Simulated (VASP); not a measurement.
## KI: pressure against volume scale, fitted and tested on a withheld row

System: KI, 1 K and 1 I in the cell, space group Fm-3m. From the study “KI: heat capacity and expansion from phonons”.

Method: PBEsol; plane waves and PAW (K_sv, I) (VASP 6.6.1). Settings shared by all rows: PAW datasets (K_sv, I), PAW release PBE 64, 8×8×8 k-mesh, ENCUT 400 eV, ISMEAR 0, SIGMA 0.05 eV. Phonon-phonon terms beyond the change with volume are left out, and the supercell is small, so the curves are least sure at high temperature.

Computed values, one withheld:

```csv
volume scale,pressure (GPa)
0.98,0.264
1,0.004
1.02,?
1.04,-0.430
1.06,-0.611
1.08,-0.773
```

Q: Choose a law, fit it, and give the withheld pressure (volume scale = 1.02).

**Law.** The bulk modulus is B = −dP/d ln V, and it changes with volume, so the pressure is fitted as a parabola in u = ln(V/1.04). In symbols, P = c0 + c1 u + c2 u², with pressure in GPa.

**Fit.** Least squares on 5 rows gives c0 = -0.43039, c1 = -10.068 and c2 = 26.9165.

```csv
volume scale,u,computed,fit,computed − fit
0.98,-0.059423,0.264,0.2629,0.0011
1,-0.039221,0.004,0.0059,-0.0019
1.04,0,-0.430,-0.4304,0.0004
1.06,0.019048,-0.611,-0.6124,0.0014
1.08,0.03774,-0.773,-0.7720,-0.0010
```

At V = 1.04, where u = 0, the slope gives B = −dP/d ln V = 10.1 GPa. The fit crosses zero pressure at u = -0.0387, V = 1.

**Prediction.** At volume scale = 1.02, u = -0.019418, so the law predicts -0.2247 GPa. The computed value is -0.226 GPa, 0.0013 below the prediction (0.6 % of it). The row lies between fitted rows, so this is an interpolation. The miss is about equal to the rms residual of the fit, 0.0012.

Measured cost of this study's runs, whether or not they are used above (VASP, cell relaxation, PBEsol, KI, 2 atoms, k-mesh 8×8×8, cutoff 400 eV): 6 runs, 7 to 13 s each, on 12 MPI ranks of Intel Xeon Platinum 8375C at 2.90GHz (Ice Lake), shared host.

[Lines on the potential files, build, host, timing and source positions are cut from VASP's logs without a mark.]

[Logs are printed without paths, hosts, clocks, repeated set-up lines and the standing remarks that a program may print on its own settings, such as how far it seeks lower states.]

[Hosts, paths, dates, database ids (printed as entryN), source tags and the programs' standing remarks are cut or masked in the printed files.]

[In band tables of VASP the shares of atoms and orbitals are scaled to a sum of 1 inside the atoms' spheres.]
